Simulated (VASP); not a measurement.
Runs of VASP 6.6.1 on Rb3Na. The structure is cubic, space group Pm-3m (No. 221). The conventional cell has a = 6.575 Å, b = 6.575 Å, c = 6.575 Å, α = 90.00°, β = 90.00°, γ = 90.00°. The cell comes from a database or a generator and needn't be the stable form of this composition.

| cell | gap on the mesh (eV) | pressure (GPa) |
| --- | --- | --- |
| Pm-3m, 71.07 Å³/atom | none | (a) |
| Pm-3m, 80.34 Å³/atom | none | -0.6 |
| Pm-3m, 67.98 Å³/atom | none | -0.1 |
| Pm-3m, 83.43 Å³/atom | none | -0.6 |

Alike in all rows: task single point; level PBEsol+D3(BJ); potentials or basis VASP PAW PBE potentials, release 64 (Rb_sv, Na_pv); no spin polarisation; k mesh 4 × 4 × 4; cutoff (eV) 520; smearing methfessel-paxton 0.01 eV.

**Question.** Fill in the values left out.

**Answer.** (a) -0.3.

Caveats: the PAW data sets were made with another functional, which shifts forces and pressure a little; pairwise dispersion overbinds metals, which lowers pressure and volume.

A k mesh can miss the band edges, and the runs leave out spin-orbit coupling on Rb.

A gap of «none» marks a metal or a gap under the smearing width.

Timing: 4 timed runs behind this (PBEsol+D3(BJ) single point; inputs of 4 atoms) took 48 s to 2.3 min of wall time each, on one MPI rank of Intel Xeon Platinum 8488C (Sapphire Rapids). Launch command: `mpirun -np 1 vasp_std > vasp.out`. The hosts were shared with other jobs.
